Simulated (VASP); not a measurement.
# YTe in VASP: notebook, part 2 of 3

VASP 6.6.1. The steps go on from the part before.

### Step 5. Single point, PBEsol (strain -0.080 along x and y, -0.040 along z)

Contents of INCAR:

```
PREC = Accurate ; ENCUT = 520
EDIFF = 1E-6 ; ISMEAR = 0
SIGMA = 0.15 ; LREAL = F
LASPH = T ; NELM = 60
ALGO = Normal ; ISIF = 2
LWAVE = F ; LCHARG = F
GGA = PS ; NBANDS = 16
```

Contents of KPOINTS:

```
Automatic mesh
0
Gamma
  14 14 14
```

Contents of POSCAR:

```
YTe
1.0
    0.0000000000      2.8037000000      2.9256000000
    2.8037000000      0.0000000000      2.9256000000
    2.8037000000      2.8037000000      0.0000000000
Y Te
1 1
Direct
    0.0000000000      0.0000000000      0.0000000000
    0.5000000000      0.5000000000      0.5000000000
```

Command:

```sh
cat potpaw_PBE.64/Y_sv/POTCAR potpaw_PBE.64/Te/POTCAR > POTCAR
mpirun -np 1 vasp_std > vasp.out
```

It took 2.9 min on 1 thread of Intel Xeon 8259CL, shared host; peak memory 0.35 GiB.

The run converged. Its results:

- Free energy: -12.4656 eV
- Pressure: 21.8 GPa
- Band gap on the k mesh: zero (an odd number of electrons rules out a gap without spin polarisation)

Stress tensor (GPa, compression positive):
```
26.71  0.00  0.00
 0.00 26.71  0.00
 0.00  0.00 11.92
```

Levels at points of the mesh, in eV from the Fermi level:
```tsv
k point	band 6	band 7	band 8	band 9	band 10	band 11	band 12	band 13
(0.00, 0.00, 0.00)	-1.94	-1.72	-1.72	-0.71	-0.32	-0.32	0.27	0.59
(0.50, 0.00, 0.00)	-7.12	-4.62	-4.57	1.93	2.16	2.29	2.59	5.16
(0.50, 0.50, 0.00)	-5.53	-2.97	-2.97	-2.56	1.61	2.63	3.33	3.33
(0.50, 0.00, 0.50)	-5.22	-3.27	-3.20	-2.56	1.67	2.61	3.13	3.43
```

Caveat: the cell differs from its parent crystal (strain -0.080 along x and y, -0.040 along z); the stress differs along the axes, from 12 to 27 GPa; the PAW data sets were made with another functional, which shifts forces and pressure a little; spin-orbit coupling is left out, which moves the levels of the heavy elements; an odd number of electrons without spin polarisation forces a metal; a magnetic or distorted state may lie lower.

### Step 6. Single point, PBEsol (strain +0.080 along x and y, +0.080 along z)

Contents of INCAR:

```
SYSTEM = YTe
ALGO = Normal
EDIFF = 1E-6
ENCUT = 520
GGA = PS
ISIF = 2
ISMEAR = 0
LASPH = .TRUE.
LCHARG = .FALSE.
LREAL = .FALSE.
LWAVE = .FALSE.
NBANDS = 16
NELM = 60
PREC = Accurate
SIGMA = 0.15
```

Contents of KPOINTS:

```
k-points
0
G
  14 14 14
  0 0 0
```

Contents of POSCAR:

```
YTe
1.0
    0.0000000000      3.2913000000      3.2913000000
    3.2913000000      0.0000000000      3.2913000000
    3.2913000000      3.2913000000      0.0000000000
Y Te
1 1
Direct
    0.0000000000      0.0000000000      0.0000000000
    0.5000000000      0.5000000000      0.5000000000
```

Potentials or basis: VASP PAW PBE potentials, release 64 (Y_sv, Te).

Command:

```sh
cat potpaw_PBE.64/Y_sv/POTCAR potpaw_PBE.64/Te/POTCAR > POTCAR
mpirun -np 1 vasp_std > vasp.out
```

OUTCAR:

```text
SYSTEM = YTe
   EDIFF = 1E-6
   ENCUT = 520
   GGA = PS
   ISIF = 2
   ISMEAR = 0
   LASPH = .TRUE.
   LREAL = .FALSE.
   NELM = 60
   PREC = Accurate

 ion  position               nearest neighbor table
   1  0.000  0.000  0.000-   2 3.29   2 3.29   2 3.29   2 3.29   2 3.29   2 3.29
   2  0.500  0.500  0.500-   1 3.29   1 3.29   1 3.29   1 3.29   1 3.29   1 3.29

  LATTYP: Found a face centered cubic cell.
 ALAT       =     6.5826000000

  Lattice vectors:

 A1 = (   0.0000000000,   3.2913000000,   3.2913000000)
 A2 = (   3.2913000000,   0.0000000000,   3.2913000000)
 A3 = (   3.2913000000,   3.2913000000,   0.0000000000)

Analysis of symmetry for initial positions (statically):
=====================================================================
 Subroutine PRICEL returns:
 Original cell was already a primitive cell.

 Routine SETGRP: Setting up the symmetry group for a
 face centered cubic supercell.

 Subroutine GETGRP returns: Found 48 space group operations
 (whereof 48 operations were pure point group operations)
 out of a pool of 48 trial point group operations.

The static configuration has the point symmetry O_h .

Analysis of symmetry for dynamics (positions and initial velocities):
=====================================================================
 Subroutine PRICEL returns:
 Original cell was already a primitive cell.

 Routine SETGRP: Setting up the symmetry group for a
 face centered cubic supercell.

 Subroutine GETGRP returns: Found 48 space group operations
 (whereof 48 operations were pure point group operations)
 out of a pool of 48 trial point group operations.

The dynamic configuration has the point symmetry O_h .

 Subroutine INISYM returns: Found 48 space group operations
 (whereof 48 operations are pure point group operations),
 and found     1 'primitive' translations

----------------------------------------------------------------------------------------

                                     Primitive cell

  volume of cell :      71.3070

  direct lattice vectors                    reciprocal lattice vectors
     0.000000000  3.291300000  3.291300000    -0.151915656  0.151915656  0.151915656
     3.291300000  0.000000000  3.291300000     0.151915656 -0.151915656  0.151915656
     3.291300000  3.291300000  0.000000000     0.151915656  0.151915656 -0.151915656

  length of vectors
     4.654601098  4.654601098  4.654601098     0.263125635  0.263125635  0.263125635

  position of ions in fractional coordinates (direct lattice)
     0.000000000  0.000000000  0.000000000
     0.500000000  0.500000000  0.500000000

  ion indices of the primitive-cell ions
   primitive index   ion index
                 1           1
                 2           2

----------------------------------------------------------------------------------------

 KPOINTS: k-points

Automatic generation of k-mesh.
 Grid dimensions read from file:
 generate k-points for:   14   14   14

 Generating k-lattice:

  Cartesian coordinates                     Fractional coordinates (reciprocal lattice)
    -0.010851118  0.010851118  0.010851118     0.071428571  0.000000000  0.000000000
     0.010851118 -0.010851118  0.010851118     0.000000000  0.071428571  0.000000000
     0.010851118  0.010851118 -0.010851118     0.000000000  0.000000000  0.071428571

  Length of vectors
     0.018794688  0.018794688  0.018794688

  Shift w.r.t. Gamma in fractional coordinates (k-lattice)
     0.000000000  0.000000000  0.000000000

 Subroutine IBZKPT returns following result:
 ===========================================

 Found    104 irreducible k-points:

 Following reciprocal coordinates:
            Coordinates               Weight
  0.000000  0.000000  0.000000      1.000000
  0.071429  0.000000  0.000000      8.000000
  0.142857  0.000000  0.000000      8.000000
  0.214286  0.000000  0.000000      8.000000
  0.285714  0.000000  0.000000      8.000000
  0.357143  0.000000  0.000000      8.000000
[... 16 lines left out ...]
  0.214286  0.142857  0.000000     24.000000
  0.285714  0.142857  0.000000     24.000000
 [... further k-points ...]
   k-points           NKPTS =    104   k-points in BZ     NKDIM =    104   number of bands    NBANDS=     16
   number of dos      NEDOS =    301   number of ions     NIONS =      2
   total plane-waves  NPLWV =  46656
   dimension x,y,z NGX =    36 NGY =   36 NGZ =   36
   dimension x,y,z NGXF=    72 NGYF=   72 NGZF=   72
   ions per type =               1   1
   NGX,Y,Z   is equivalent  to a cutoff of  12.86, 12.86, 12.86 a.u.
   NGXF,Y,Z  is equivalent  to a cutoff of  25.72, 25.72, 25.72 a.u.
 SYSTEM =  YTe
   PREC   = accura    normal or accurate (medium, high low for compatibility)
   ISTART =      0    job   : 0-new  1-cont  2-samecut
   ICHARG =      2    charge: 1-file 2-atom 10-const
   ISPIN  =      1    spin polarized calculation?
   LNONCOLLINEAR =      F non collinear calculations
   LSORBIT =      F    spin-orbit coupling
   LASPH  =      T    aspherical Exc in radial PAW
   ENCUT  =  520.0 eV  38.22 Ry    6.18 a.u.   8.65  8.65  8.65*2*pi/ulx,y,z
   NELM   =     60;   NELMIN=  2; NELMDL= -5     # of ELM steps
   EDIFF  = 0.1E-05   stopping-criterion for ELM
   LREAL  =      F    real-space projection
[... 7 lines left out ...]
   TEBEG  =    0.0;   TEEND  =   0.0 temperature during run
   PSTRESS=    0.0 pullay stress
   NELECT =      17.0000    total number of electrons
   NUPDOWN=      -1.0000    fix difference up-down
   EMIN   =  10.00;   EMAX   =-10.00  energy-range for DOS
   EFERMI =   0.00;   METHOD = LEGACY
   ISMEAR =     0;   SIGMA  =   0.15  broadening in eV -4-tet -1-fermi 0-gaus
   EFERMI_NEDOS =   21; number of points for ismear=-14 and -15
   IALGO  =     38    algorithm
   IMIX   =      4    mixing-type and parameters
     AMIX     =   0.40;   BMIX     =  1.00
     AMIX_MAG =   1.60;   BMIX_MAG =  1.00
  volume/ion in A,a.u.               =      35.65       240.60
  Fermi-wavevector in a.u.,A,eV,Ry     =   1.015111  1.918282 14.020137  1.030451
  Thomas-Fermi vector in A             =   2.148378
   LORBIT       =      0    0 simple, 1 ext, 2 COOP (PROOUT), +10 PAW based schemes
   GGA     = PS    functional components
   LHFCALC =     F    Hartree Fock is set to
   AEXX    =    0.0000 exact exchange contribution
   IVDW    =     0    specifies the selected vdW correction
   LEPSILON=     F    determine dielectric tensor
   LRPA    =     F    only Hartree local field effects (RPA)
 non-spin polarized calculation
 Gauss-broadening in eV      SIGMA  =   0.15
  energy-cutoff  :      520.00
  volume of cell :       71.31
 maximum number of plane-waves:      1940
   NGX = 17   NGY = 17   NGZ = 17

 number of electron      17.0000001 magnetization

 Free energy of the ion-electron system (eV)
  ---------------------------------------------------
  ext. energy  EPLUGINS =         0.00000000
  ---------------------------------------------------
  free energy    TOTEN  =       -12.53595111 eV

  energy without entropy =      -12.51664324  energy(sigma->0) =      -12.52629717

 E-fermi :   5.0810     XC(G=0):  -9.0740

 val. band max:        5.0768520587   @ k =   0.2143   0.0000   0.0000
 cond. band min:       5.0842201683   @ k =   0.3571   0.1429   0.0714
 fundamental gap:      0.0073681096
 Fermi energy:         5.0810422741

 k-point     1 :       0.0000    0.0000    0.0000
  band No.  band energies     occupation
      1     -39.3116      2.00000
      2     -19.2592      2.00000
      3     -19.2592      2.00000
      4     -19.2592      2.00000
      5      -7.4298      2.00000
      6       2.7264      2.00000
[... 8 lines left out ...]
     15      10.2592      0.00000
     16      13.5775      0.00000

 k-point     2 :       0.0714    0.0000    0.0000
  band No.  band energies     occupation
      1     -39.3115      2.00000
      2     -19.2615      2.00000
      3     -19.2594      2.00000
      4     -19.2594      2.00000
      5      -7.4027      2.00000
      6       2.3952      2.00000
[... 8 lines left out ...]
     15      10.3718      0.00000
     16      12.6900      0.00000
[... 387 lines left out ...]
      5      -7.2191      2.00000
      6       1.0667      2.00000
[... 8 lines left out ...]
     15      10.4639      0.00000
     16      10.9899      0.00000

 k-point    24 :       0.2857    0.1429    0.0000
  band No.  band energies     occupation
      1     -39.3106      2.00000
      2     -19.2809      2.00000
      3     -19.2644      2.00000
      4     -19.2632      2.00000
      5      -7.1115      2.00000
      6       0.6532      2.00000
[... 8 lines left out ...]
     15       9.6653      0.00000
     16      10.8747      0.00000

 [... further k-points ...]
[... 5 lines left out ...]
  --------------------------------------------------------------------------------------
  -------------------------------------------------------------------------------------
  Total       -4.2736905     -4.2736905     -4.2736905      0.0000000      0.0000000      0.0000000
  in kB      -96.0243217    -96.0243217    -96.0243217      0.0000000      0.0000000      0.0000000
  external PRESSURE =     -96.0243217 kB  Pullay stress =       0.0000000 kB

 VOLUME and BASIS-vectors are now :
 -----------------------------------------------------------------------------
  energy-cutoff  :      520.00
  volume of cell :       71.31
      direct lattice vectors                 reciprocal lattice vectors
     0.000000000  3.291300000  3.291300000    -0.151915656  0.151915656  0.151915656
     3.291300000  0.000000000  3.291300000     0.151915656 -0.151915656  0.151915656
     3.291300000  3.291300000  0.000000000     0.151915656  0.151915656 -0.151915656

 POSITION                                       TOTAL-FORCE (eV/Angst)
 -----------------------------------------------------------------------------------
      0.00000      0.00000      0.00000        -0.000000      0.000000     -0.000000
      3.29130      3.29130      3.29130         0.000000     -0.000000      0.000000
 -----------------------------------------------------------------------------------
    total drift:                                0.000000      0.000000      0.000000

  FREE ENERGIE OF THE ION-ELECTRON SYSTEM (eV)
  ---------------------------------------------------
  free  energy   TOTEN  =       -12.5359511061 eV

  energy  without entropy=      -12.5166432360  energy(sigma->0) =      -12.52629717
```

Run time: 1.9 min. Hardware: 1 thread of Intel Xeon 8259CL, shared host; peak memory 0.31 GiB.

Results:

* Free energy: -12.5360 eV
* Pressure: -9.6 GPa
* Band gap on the k mesh: zero (an odd number of electrons rules out a gap without spin polarisation)

Levels at points of the mesh, in eV from the Fermi level:
```csv
k point,band 7,band 8,band 9,band 10,band 11,band 12
"(0.00, 0.00, 0.00)",-2.35,-2.35,-0.15,-0.15,-0.15,-0.02
"(0.50, 0.00, 0.00)",-3.69,-3.69,1.20,1.30,1.30,1.33
"(0.50, 0.50, 0.00)",-3.25,-3.25,-1.39,0.56,0.89,1.83
```

Caveat: the cell differs from its parent crystal (strain +0.080 along x and y, +0.080 along z); the cell stands under tension; the PAW data sets were made with another functional, which shifts forces and pressure a little; spin-orbit coupling is left out, which moves the levels of the heavy elements; an odd number of electrons without spin polarisation forces a metal; a magnetic or distorted state may lie lower.

[end of part 2 of 3]

The gap in the log of VASP goes by the Fermi energy; the results here count the filled bands.